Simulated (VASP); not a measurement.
# Si (I4_1/amd) in VASP: single point with PBE

Aim: the single point of Si with PBE.

Everything below comes from runs of VASP 6.6.1. Logs are shortened: lines on timing, memory, paths and dates and some standing lists are left out, and cuts for length are marked.

### Step 1. The cell of the first run

The structure is tetragonal, space group I4_1/amd (No. 141). Conventional cell: a = 3.849 Å, b = 3.849 Å, c = 5.226 Å, α = 90.00°, β = 90.00°, γ = 90.00°. Within 3.1 Å of Si (site symmetry -4m2) lie 4 Si at 2.33 Å.

### Step 2. Single point, PBE

File INCAR:

```
ALGO = Normal
EDIFF = 1E-6
ENCUT = 520
GGA = PE
ISIF = 2
ISMEAR = -1
LASPH = True
LCHARG = True
LELF = True
LREAL = False
LVHAR = True
LWAVE = False
NBANDS = 11
NELM = 80
PREC = Accurate
SIGMA = 0.05
```

File KPOINTS:

```
k-points
0
Gamma
  8 8 8
```

File POSCAR:

```
Si
1.0
    0.0000000000      2.7218511865      2.7218511865
    2.6129771390      0.0000000000      2.7218511865
    2.6129771390      2.7218511865      0.0000000000
Si
2
Direct
    0.5000000000      0.5000000000      0.5000000000
    0.7500000000      0.7500000000      0.7500000000
```

Potentials or basis: VASP PAW PBE potentials, release 64 (Si).

Command:

```bash
$ cat potpaw_PBE.64/Si/POTCAR > POTCAR
$ mpirun -np 1 vasp_std > vasp.out
```

OUTCAR:

```text
EDIFF = 1E-6
   ENCUT = 520
   GGA = PE
   ISIF = 2
   ISMEAR = -1
   LASPH = True
   LREAL = False
   NELM = 80
   PREC = Accurate

 ion  position               nearest neighbor table
   1  0.500  0.500  0.500-   2 2.33   2 2.33   2 2.33   2 2.33
   2  0.750  0.750  0.750-   1 2.33   1 2.33   1 2.33   1 2.33

  LATTYP: Found a body centered tetragonal cell.
 ALAT       =     3.8492788627
 C/A-ratio  =     1.3576450199

  Lattice vectors:

 A1 = (  -2.6129771390,   0.0000000000,  -2.7218511865)
 A2 = (  -2.6129771390,   0.0000000000,   2.7218511865)
 A3 = (   2.6129771390,   2.7218511865,   0.0000000000)

Analysis of symmetry for initial positions (statically):
=====================================================================
 Subroutine PRICEL returns:
 Original cell was already a primitive cell.

 Routine SETGRP: Setting up the symmetry group for a
 body centered tetragonal supercell.

 Subroutine GETGRP returns: Found 16 space group operations
 (whereof  8 operations were pure point group operations)
 out of a pool of 16 trial point group operations.

The static configuration has the point symmetry D_2d.
 The point group associated with its full space group is D_4h.

Analysis of symmetry for dynamics (positions and initial velocities):
=====================================================================
 Subroutine PRICEL returns:
 Original cell was already a primitive cell.

 Routine SETGRP: Setting up the symmetry group for a
 body centered tetragonal supercell.

 Subroutine GETGRP returns: Found 16 space group operations
 (whereof  8 operations were pure point group operations)
 out of a pool of 16 trial point group operations.

The dynamic configuration has the point symmetry D_2d.
 The point group associated with its full space group is D_4h.

 Subroutine INISYM returns: Found 16 space group operations
 (whereof  8 operations are pure point group operations),
 and found     1 'primitive' translations

----------------------------------------------------------------------------------------

                                     Primitive cell

  volume of cell :      38.7163

  direct lattice vectors                    reciprocal lattice vectors
     0.000000000  2.721851186  2.721851186    -0.191352612  0.183698507  0.183698507
     2.612977139  0.000000000  2.721851186     0.191352612 -0.183698507  0.183698507
     2.612977139  2.721851186  0.000000000     0.191352612  0.183698507 -0.183698507

  length of vectors
     3.849278863  3.773078771  3.773078771     0.322654777  0.322654777  0.322654777

  position of ions in fractional coordinates (direct lattice)
     0.500000000  0.500000000  0.500000000
     0.750000000  0.750000000  0.750000000

  ion indices of the primitive-cell ions
   primitive index   ion index
                 1           1
                 2           2

----------------------------------------------------------------------------------------

 KPOINTS: k-points

Automatic generation of k-mesh.
 Grid dimensions read from file:
 generate k-points for:    8    8    8

 Generating k-lattice:

  Cartesian coordinates                     Fractional coordinates (reciprocal lattice)
    -0.023919076  0.022962313  0.022962313     0.125000000  0.000000000  0.000000000
     0.023919076 -0.022962313  0.022962313     0.000000000  0.125000000  0.000000000
     0.023919076  0.022962313 -0.022962313     0.000000000  0.000000000  0.125000000

  Length of vectors
     0.040331847  0.040331847  0.040331847

  Shift w.r.t. Gamma in fractional coordinates (k-lattice)
     0.000000000  0.000000000  0.000000000

 Subroutine IBZKPT returns following result:
 ===========================================

 Found     59 irreducible k-points:

 Following reciprocal coordinates:
            Coordinates               Weight
  0.000000  0.000000  0.000000      1.000000
  0.125000  0.000000  0.000000      8.000000
  0.250000  0.000000  0.000000      8.000000
  0.375000  0.000000  0.000000      8.000000
  0.500000  0.000000  0.000000      4.000000
  0.125000  0.125000  0.000000      4.000000
[... 16 lines left out ...]
  0.250000  0.125000  0.125000      4.000000
  0.375000  0.125000  0.125000      8.000000
 [... further k-points ...]
   k-points           NKPTS =     59   k-points in BZ     NKDIM =     59   number of bands    NBANDS=     11
   number of dos      NEDOS =    301   number of ions     NIONS =      2
   total plane-waves  NPLWV =  23520
   dimension x,y,z NGX =    30 NGY =   28 NGZ =   28
   dimension x,y,z NGXF=    60 NGYF=   56 NGZF=   56
   ions per type =               2
   NGX,Y,Z   is equivalent  to a cutoff of  12.96, 12.34, 12.34 a.u.
   NGXF,Y,Z  is equivalent  to a cutoff of  25.91, 24.67, 24.67 a.u.
 SYSTEM =  unknown system
   PREC   = accura    normal or accurate (medium, high low for compatibility)
   ISTART =      0    job   : 0-new  1-cont  2-samecut
   ICHARG =      2    charge: 1-file 2-atom 10-const
   ISPIN  =      1    spin polarized calculation?
   LNONCOLLINEAR =      F non collinear calculations
   LSORBIT =      F    spin-orbit coupling
   LASPH  =      T    aspherical Exc in radial PAW
   ENCUT  =  520.0 eV  38.22 Ry    6.18 a.u.   7.16  7.02  7.02*2*pi/ulx,y,z
   NELM   =     80;   NELMIN=  2; NELMDL= -5     # of ELM steps
   EDIFF  = 0.1E-05   stopping-criterion for ELM
   LREAL  =      F    real-space projection
   EDIFFG = 0.1E-04   stopping-criterion for IOM
   NSW    =      0    number of steps for IOM
   IBRION =     -1    ionic relax: 0-MD 1-quasi-New 2-CG
   NFREE  =      0    steps in history (QN), initial steepest desc. (CG)
   ISIF   =      2    stress and relaxation
   ISYM   =      2    0-nonsym 1-usesym 2-fastsym
   POTIM  = 0.5000    time-step for ionic-motion
   TEBEG  =    0.0;   TEEND  =   0.0 temperature during run
   PSTRESS=    0.0 pullay stress
   NELECT =       8.0000    total number of electrons
   NUPDOWN=      -1.0000    fix difference up-down
   EMIN   =  10.00;   EMAX   =-10.00  energy-range for DOS
   EFERMI =   0.00;   METHOD = LEGACY
   ISMEAR =    -1;   SIGMA  =   0.05  broadening in eV -4-tet -1-fermi 0-gaus
   EFERMI_NEDOS =   21; number of points for ismear=-14 and -15
   IALGO  =     38    algorithm
   IMIX   =      4    mixing-type and parameters
     AMIX     =   0.40;   BMIX     =  1.00
     AMIX_MAG =   1.60;   BMIX_MAG =  1.00
  volume/ion in A,a.u.               =      19.36       130.64
  Fermi-wavevector in a.u.,A,eV,Ry     =   0.967847  1.828966 12.744956  0.936728
  Thomas-Fermi vector in A             =   2.097767
   LORBIT       =      0    0 simple, 1 ext, 2 COOP (PROOUT), +10 PAW based schemes
   GGA     = PE    functional components
   LHFCALC =     F    Hartree Fock is set to
   AEXX    =    0.0000 exact exchange contribution
   IVDW    =     0    specifies the selected vdW correction
   LEPSILON=     F    determine dielectric tensor
   LRPA    =     F    only Hartree local field effects (RPA)
 non-spin polarized calculation
  energy-cutoff  :      520.00
  volume of cell :       38.72
 maximum number of plane-waves:      1062
 NGX is ok and might be reduce to    30
   NGX = 15   NGY = 13   NGZ = 13

 number of electron       8.0000000 magnetization

 Free energy of the ion-electron system (eV)
  ---------------------------------------------------
  ext. energy  EPLUGINS =         0.00000000
  ---------------------------------------------------
  free energy    TOTEN  =       -10.79853154 eV

  energy without entropy =      -10.79818997  energy(sigma->0) =      -10.79836076

 E-fermi :   6.3970     XC(G=0):  -9.5432

 val. band max:        6.3614501572   @ k =   0.0000   0.0000   0.0000
 cond. band min:       6.4840915215   @ k =   0.0000   0.3750   0.3750
 fundamental gap:      0.1226413644
 Fermi energy:         6.3969914340

 k-point     1 :       0.0000    0.0000    0.0000
  band No.  band energies     occupation
      1      -6.0179      2.00000
      2       6.0832      1.99625
      3       6.0832      1.99624
      4       6.3615      1.34117
      5       8.6626      0.00000
      6       8.8106      0.00000
      7       8.8106      0.00000
      8       9.9199      0.00000
      9      13.5373      0.00000
     10      14.2648      0.00000
     11      14.2699      0.00000

 k-point     2 :       0.1250    0.0000    0.0000
  band No.  band energies     occupation
      1      -5.8075      2.00000
      2       4.5607      2.00000
      3       5.7661      1.99999
      4       5.9946      1.99936
      5       8.7332      0.00000
      6       9.1910      0.00000
      7       9.2333      0.00000
      8      11.1898      0.00000
      9      13.1270      0.00000
     10      13.6864      0.00000
     11      15.0772      0.00000

 k-point     3 :       0.2500    0.0000    0.0000
  band No.  band energies     occupation
      1      -5.1931      2.00000
      2       2.1872      2.00000
      3       5.2463      2.00000
      4       5.5453      2.00000
      5       8.2801      0.00000
      6       9.6422      0.00000
      7       9.7981      0.00000
      8      13.2780      0.00000
      9      13.3156      0.00000
     10      13.5391      0.00000
     11      15.3402      0.00000

 k-point     4 :       0.3750    0.0000    0.0000
  band No.  band energies     occupation
      1      -4.2670      2.00000
      2       0.1106      2.00000
      3       4.8812      2.00000
      4       5.2435      2.00000
      5       7.9045      0.00000
      6       9.4721      0.00000
      7       9.8288      0.00000
      8      14.1468      0.00000
      9      14.6616      0.00000
     10      14.9530      0.00000
     11      16.2278      0.00000
[... 239 lines left out ...]
 k-point    22 :       0.0000    0.1250    0.1250
  band No.  band energies     occupation
      1      -5.7232      2.00000
      2       5.0376      2.00000
      3       5.2247      2.00000
      4       5.2247      2.00000
      5       8.0369      0.00000
      6       9.9874      0.00000
      7       9.9874      0.00000
      8      10.8570      0.00000
      9      13.2230      0.00000
     10      13.8638      0.00000
     11      15.4757      0.00000

 k-point    23 :       0.2500    0.1250    0.1250
  band No.  band energies     occupation
      1      -5.4739      2.00000
      2       3.4952      2.00000
      3       4.6334      2.00000
      4       5.7276      2.00000
      5       9.1715      0.00000
      6       9.3712      0.00000
      7       9.7649      0.00000
      8      12.0039      0.00000
      9      12.2933      0.00000
     10      14.1108      0.00000
     11      16.1599      0.00000

 k-point    24 :       0.3750    0.1250    0.1250
  band No.  band energies     occupation
      1      -4.7512      2.00000
      2       1.5356      2.00000
      3       3.9597      2.00000
      4       5.1934      2.00000
      5       8.8100      0.00000
      6       9.8501      0.00000
      7      10.2436      0.00000
      8      12.5898      0.00000
      9      12.7078      0.00000
     10      16.1019      0.00000
     11      16.5009      0.00000

 [... further k-points ...]
[... 5 lines left out ...]
  --------------------------------------------------------------------------------------
  -------------------------------------------------------------------------------------
  Total        1.8766653      1.0152768      1.0152768      0.0000000      0.0000000      0.0000000
  in kB       77.6610139     42.0146433     42.0146433      0.0000000      0.0000000      0.0000000
  external PRESSURE =      53.8967668 kB  Pullay stress =       0.0000000 kB

 VOLUME and BASIS-vectors are now :
 -----------------------------------------------------------------------------
  energy-cutoff  :      520.00
  volume of cell :       38.72
      direct lattice vectors                 reciprocal lattice vectors
     0.000000000  2.721851186  2.721851186    -0.191352612  0.183698507  0.183698507
     2.612977139  0.000000000  2.721851186     0.191352612 -0.183698507  0.183698507
     2.612977139  2.721851186  0.000000000     0.191352612  0.183698507 -0.183698507

 POSITION                                       TOTAL-FORCE (eV/Angst)
 -----------------------------------------------------------------------------------
      2.61298      2.72185      2.72185         0.000000     -0.000000     -0.000000
      3.91947      4.08278      4.08278        -0.000000      0.000000      0.000000
 -----------------------------------------------------------------------------------
    total drift:                               -0.000000     -0.000000     -0.000000

  FREE ENERGIE OF THE ION-ELECTRON SYSTEM (eV)
  ---------------------------------------------------
  free  energy   TOTEN  =       -10.7985315385 eV

  energy  without entropy=      -10.7981899727  energy(sigma->0) =      -10.79836076
```

It took 18 s on 1 thread of Intel Xeon Platinum 8375C at 2.90GHz (Ice Lake), shared host; peak memory 0.16 GiB.

Results:

```
Free energy            : -10.7985 eV
Pressure               : 5.4 GPa
Band gap on the k mesh : 0.12 eV, indirect (least direct gap 2.30 eV)
```

Levels at points of the mesh, in eV from the valence-band top:
```
           k point  band 1  band 2  band 3  band 4  band 5  band 6  band 7  band 8
(0.00, 0.00, 0.00)  -12.38   -0.28   -0.28    0.00    2.30    2.45    2.45    3.56
(0.50, 0.00, 0.00)   -9.96   -7.31   -1.61   -1.22    1.41    2.97    3.37    7.60
(0.50, 0.50, 0.00)   -8.19   -8.19   -3.01   -3.01    0.57    0.57    9.95    9.95
(0.00, 0.50, 0.50)   -7.94   -7.94   -3.33   -3.33    0.24    0.24   10.16   10.16
```
